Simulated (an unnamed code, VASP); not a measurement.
## Ga48SiO71 (Si_O): VASP beside the unnamed code

Wanted: the spread between two codes on one cell, functional and k mesh. The cell is taken from a series of runs on this material, whose earlier steps may have relaxed, scaled, displaced or heated it; both programs get it as it stands.

Program: the unnamed code. Level of theory: plane waves, with VASP 6.6.1 beside it; r2SCAN. Results are calculated unless marked as measured.

## 1. The starting structure

The cell holds 120 atoms: 48 Ga, 71 O and 1 Si. Its edges and angles: a = 12.253 Å, b = 9.117 Å, c = 11.616 Å, α = 90.0°, β = 103.8°, γ = 90.0°. It derives from Ga2O3 (Ga2O3 (C2/m)). Nearest the centre at fractional (0.504, 0.667, 0.372): Si120 at 0.59 Å, Ga40 at 1.93 Å, Ga24 at 1.93 Å, Ga33 at 2.32 Å, O110 at 2.90 Å, O98 at 2.95 Å, O117 at 3.02 Å, O94 at 3.02 Å.

## 2. VASP: single point, r2SCAN

A single point takes one fixed geometry, so differences don't come from the geometry; what else differs is listed under the comparison.

Lines of VASP's logs that name or quote its potential files are left out.

INCAR reads:

```
SYSTEM = Ga48SiO71
PREC = Accurate
ENCUT = 580
EDIFF = 1E-06
NELM = 120
ISMEAR = -1
SIGMA = 0.01
LREAL = Auto
ALGO = Normal
METAGGA = R2SCAN
LASPH = .TRUE.
NBANDS = 611
LORBIT = 11
LWAVE = .FALSE.
LCHARG = .FALSE.
ISIF = 2
ISYM = 0
GGA_COMPAT = .FALSE.
EFERMI = MIDGAP
LMIXTAU = .TRUE.
```

POSCAR reads:

```
Ga48SiO71
1.0
   12.2531908311      0.0000000000     -0.0052300931
    0.0000000000      9.1168828725      0.0000000000
   -2.7669245884      0.0000000000     11.2819048424
Ga O Si
48 71 1
Direct
    0.3418831806      0.0013837895      0.3402646797
    0.8444741793      0.1663962415      0.3423955378
[... 1 atom line left out ...]
    0.6629789699      0.0000513375      0.1571588323
[... 3 atom lines left out ...]
    0.5966496099      0.1663823814      0.4001824785
[... 3 atom lines left out ...]
    0.6604826247      0.0002927745      0.6582935183
[... 4 atom lines left out ...]
    0.3419086849      0.3315044632      0.3402928367
    0.8429525914      0.4974005252      0.3426301838
    0.1594392080      0.4954751867      0.1544186515
    0.6629882345      0.3327040381      0.1571759026
    0.4110315461      0.4961420167      0.1044719387
[... 2 atom lines left out ...]
    0.5947532302      0.4910158125      0.3973230968
[... 3 atom lines left out ...]
    0.6604781852      0.3325139062      0.6582835082
    0.4102818722      0.4958233544      0.6058863376
[... 3 atom lines left out ...]
    0.3154076937      0.6665156403      0.3777444525
    0.8429575556      0.8353922730      0.3426477082
    0.1594087200      0.8374259173      0.1543815836
    0.6649876267      0.6663639258      0.1567262863
    0.4110419582      0.8365285880      0.1045638136
[... 2 atom lines left out ...]
    0.5947469240      0.8417615812      0.3972806529
[... 3 atom lines left out ...]
    0.6595985122      0.6663952755      0.6527200453
    0.4103040682      0.8370625442      0.6059030857
[... 4 atom lines left out ...]
    0.5046687727      0.0091470106      0.3784567062
    0.5009113612      0.0009583212      0.1280983672
[... 11 atom lines left out ...]
    0.4979354121      0.0017270239      0.6295898920
[... 10 atom lines left out ...]
    0.5046733669      0.3235989627      0.3784636868
    0.5009187937      0.3317636549      0.1281290701
[... 1 atom line left out ...]
    0.3188517931      0.4716042237      0.2066602954
[... 2 atom lines left out ...]
    0.6816945313      0.4930913343      0.2792188193
[... 1 atom line left out ...]
    0.6682302749      0.4997674243      0.0529236559
    0.3174780453      0.4818308023      0.4564358035
[... 3 atom lines left out ...]
    0.4979194510      0.3311594062      0.6295822542
[... 6 atom lines left out ...]
    0.6707694441      0.4955031680      0.5562812930
[... 3 atom lines left out ...]
    0.4993744772      0.6663131428      0.1172499421
[... 1 atom line left out ...]
    0.3187443744      0.8614197048      0.2065584075
    0.8308672993      0.6663866776      0.2176604889
    0.1677071422      0.6664607911      0.2847119743
    0.6816789233      0.8397232836      0.2792484771
    0.1648886660      0.6664319449      0.0557606123
    0.6682286612      0.8329552369      0.0529271517
    0.3174817997      0.8511280158      0.4564726909
    0.8400707399      0.6663999462      0.4446816467
[... 2 atom lines left out ...]
    0.4943440233      0.6664354237      0.6193521460
[... 2 atom lines left out ...]
    0.8267698982      0.6663842809      0.7179302648
[... 1 atom line left out ...]
    0.6728871392      0.8322312059      0.7806364740
[... 1 atom line left out ...]
    0.6707016458      0.8372638538      0.5562516833
[... 2 atom lines left out ...]
    0.4750431820      0.6663418120      0.3232273150
```

KPOINTS reads:

```
Points of the shifted mesh
8
Reciprocal
 0.2500000000  0.2500000000  0.2500000000 1
 0.2500000000  0.2500000000  0.7500000000 1
 0.2500000000  0.7500000000  0.2500000000 1
 0.2500000000  0.7500000000  0.7500000000 1
 0.7500000000  0.2500000000  0.2500000000 1
 0.7500000000  0.2500000000  0.7500000000 1
 0.7500000000  0.7500000000  0.2500000000 1
 0.7500000000  0.7500000000  0.7500000000 1
```

The projector-augmented-wave data sets are Ga_d, O and Si (PBE family, release 64).

Launch:

```console
$ export OMP_NUM_THREADS=3
$ mpirun -np 1 vasp_std
```

Log:

```text
[banner, memory and clock lines left out]
running    1 mpi-ranks, on    1 nodes
[...]
Offloading initialized ...    1 GPUs detected
[...]
|                                                                             |
|               ----> ADVICE to this user running VASP <----                  |
|                                                                             |
|     You enforced a specific xc type in the INCAR file but a different       |
|     [... a line on the potential file left out ...]
|     I HOPE YOU KNOW WHAT YOU ARE DOING!                                     |
|                                                                             |

 LDA part: xc-table for (None), standard interpolation
 POSCAR, INCAR and KPOINTS ok, starting setup
[...]
entering main loop
       N       E                     dE             d eps       ncg     rms          rms(c)
DAV:   1     0.261911334817E+05    0.26191E+05   -0.37698E+05  9776   0.348E+03
DAV:   2     0.539949510807E+04   -0.20792E+05   -0.19789E+05  9776   0.105E+03
DAV:   3    -0.639406014423E+03   -0.60389E+04   -0.57218E+04 12160   0.387E+02
DAV:   4    -0.146936594721E+04   -0.82996E+03   -0.81231E+03 11520   0.148E+02
[...]
DAV:  22    -0.122326166921E+04    0.13891E-05   -0.13931E-06  6184   0.782E-03    0.202E-03
DAV:  23    -0.122326166741E+04    0.18000E-05   -0.11737E-06  6112   0.487E-03    0.118E-03
DAV:  24    -0.122326166754E+04   -0.12913E-06   -0.12698E-06  5584   0.302E-03
   1 F= -.12232617E+04 E0= -.12232617E+04  d E =0.000000E+00
```

OUTCAR, selected parts (step 2):

```text
  FREE ENERGIE OF THE ION-ELECTRON SYSTEM (eV)
  ---------------------------------------------------
  free  energy   TOTEN  =     -1223.2616675389 eV

  energy  without entropy=    -1223.2616675389  energy(sigma->0) =    -1223.26166754
```

The run ends at a pressure of 4.07 GPa, with forces up to 2.6 eV/Å.

## 3. The unnamed code: single point, r2SCAN

The unnamed code runs on its PAW soft_1 files.

The same cell, functional, mesh and smearing now go to the unnamed code.

input.yaml reads:

```yaml
crystal:
  checkpoint: "../qm1_M1.relax.run"
  host: checkpoint
basis:
  ecutwfc: 500
  xc_grid: 2
hamiltonian:
  xc: r2scan
  pseudopotentials: { kind: paw, paw: { folder: soft_1 } }
kpoints:
  mp_grid: { grid: [2, 2, 2], shift: [0.5, 0.5, 0.5] }
scf:
  occupations: { method: fermi_dirac, width: 0.01 }
  max_iter: 80
output:
  forces: true
  eigenvalues: true
  charged_corrections: { defect_position: [0.503746, 0.666667, 0.371902] }
checkpoint:
  read: "../qm1_M1.relax.run"
  write: "../qm1_M1.point_neutral.run"
  compress: false
  write_wavefunctions: false
  write_every: 100000
```

Launch:

```console
$ dft run input.yaml --threads 32 --pin off --max-ram 56524MiB --backend cuda --events-out ev --progress --plain --runs-dir out --max-vram 78GiB
```

Log:

```text
Warning: checkpoint.read: spin treatment differs: saved collinear, current unpolarized; the saved charge density seeds this run and the saved magnetisation is not carried: this deck is unpolarised; th [...]
checkpoint.read: the saved state was converged at a total charge of -1 e, and this run's is 0 e: a saved density that it takes is scaled to its electron count
crystal.checkpoint: the structure is that of <dir>, a `relax` run, at its step 11: its result, under r2scan at a charge of -1 e; 120 atoms read, 0 with a starting moment; this deck's charge is 0 e; cr [...]
Engine: dft, aarch64-unknown-linux-gnu
[...]
Pseudopotential: Ga, paw, valence charge 13, recommended cutoff 500 eV (meta_gga), soft_1/Ga.paw
Pseudopotential: O, paw, valence charge 6, recommended cutoff 500 eV (meta_gga), soft_1/O.paw
Pseudopotential: Si, paw, valence charge 4, recommended cutoff 500 eV (meta_gga), soft_1/Si.paw
Functional definition: r2SCAN
[...]
Functional: x = r2scan, c = r2scan; τ floored in thin density (d = 2e-4 eV/Å³)
[...]
SCF iter   1: F=—  HF=-222999.139871 eV  |F-HF|=—  |Δ(HF+E_count)|=         —  Δρ=7.37e-3  dr2=2.07e0  dr2_τ=1.43e-2  ethr=1.96e-4  ⟨swp⟩=2.8  Hψ=12563  notcnv=0
preconditioner: auto → Resta (q_TF=auto, 2.648 Å⁻¹)  ε∞=4.3  [insulator: Δε(μ)=1.663 eV  Ē_g=18.816 eV  σ=0.010 eV  W_gap=1.00  n_scr=386 (ndim 8)  ℏωp=34.0 eV  f_vac=0.013  D(μ)=0.00/eV (n_scr^D=0)   [...]
SCF iter   2: F=—  HF=-222998.677631 eV  |F-HF|=—  |Δ(HF+E_count)|=   4.62e-1  Δρ=3.63e-3  dr2=5.65e-1  dr2_τ=5.35e-3  ethr=1.96e-4  ⟨swp⟩=5.5  Hψ=5068  notcnv=0
[...]
SCF iter   4: F=—  HF=-222998.533151 eV  |F-HF|=—  |Δ(HF+E_count)|=   6.84e-3  Δρ=8.69e-4  dr2=7.58e-3  dr2_τ=4.95e-4  ethr=5.52e-6  ⟨swp⟩=3.0  Hψ=4270  notcnv=0  defer=316
[...]
SCF 1 converged in 10 iterations: F = -222998.534874 eV  dr2 = 4.18e-8
[...]
SCF converged after 10 iterations
[...]
```

It took 5.3 s on 1 × NVIDIA GB200 (shared by up to 2 runs) with 32 threads of Arm Neoverse V2, shared host; peak memory 1.7 GiB.

The column dr2 measures how far the density is from self-consistency, as an energy; F and HF (Harris–Foulkes) agree once it is small.

## 4. Side by side

Known differences besides the potentials themselves: VASP keeps PBE cores, the unnamed code makes them for the functional; the cutoff is 500 eV in the unnamed code and 580 eV in VASP (PREC = Accurate, projectors in real space). Total energies have different zeros and are not compared.

Both answers:

```csv
quantity,unnamed code,VASP,difference
gap on the k mesh (eV),1.501,1.482,+0.020
```

Forces on 7 of the 120 atoms, those with the largest forces and the largest differences (eV/Å; atoms numbered as in POSCAR):

```csv
atom,"unnamed code x, y, z","VASP x, y, z"
Ga21,"-0.332, -1.073, -0.993","-0.337, -1.041, -0.973"
Ga24,"0.764, -0.965, 0.120","0.722, -0.861, 0.058"
Ga33,"-1.199, -0.004, -0.028","-1.060, -0.003, -0.052"
Ga36,"1.107, 0.001, -0.049","1.099, -0.002, 0.006"
Ga37,"-0.327, 1.074, -1.001","-0.333, 1.051, -0.981"
Ga40,"0.758, 0.959, 0.118","0.717, 0.850, 0.058"
O98,"-1.200, 0.006, 2.334","-1.116, 0.006, 2.342"
```

The forces differ by 41 meV/Å r.m.s., which is 14.6 % of the r.m.s. force of 0.280 eV/Å (both taken over all components). A gap on the mesh is an upper bound, since the band edges may lie between its points.

## 5. What came out

```yaml
r_m_s_force_difference_single_point_r2scan: 15 % of the r.m.s. force
```

In words: The r.m.s. force difference is 15 % of the r.m.s. force (single point, r2SCAN), beyond the 3 % picked in this series as the mark of a large difference. What causes the difference of the single point, r2SCAN pair stays open here. How closely two codes agree says nothing of how well the functional describes the real material.

[Lines on the potential files, build, host, timing and source positions are cut from VASP's logs without a mark.]

[Logs are printed without paths, hosts, clocks, repeated set-up lines and the standing remarks that a program may print on its own settings, such as how far it seeks lower states.]

[Hosts, paths, dates, database ids (printed as entryN), source tags and the programs' standing remarks are cut or masked in the printed files.]

[VASP runs that did not converge can be left out without a line of their own.]
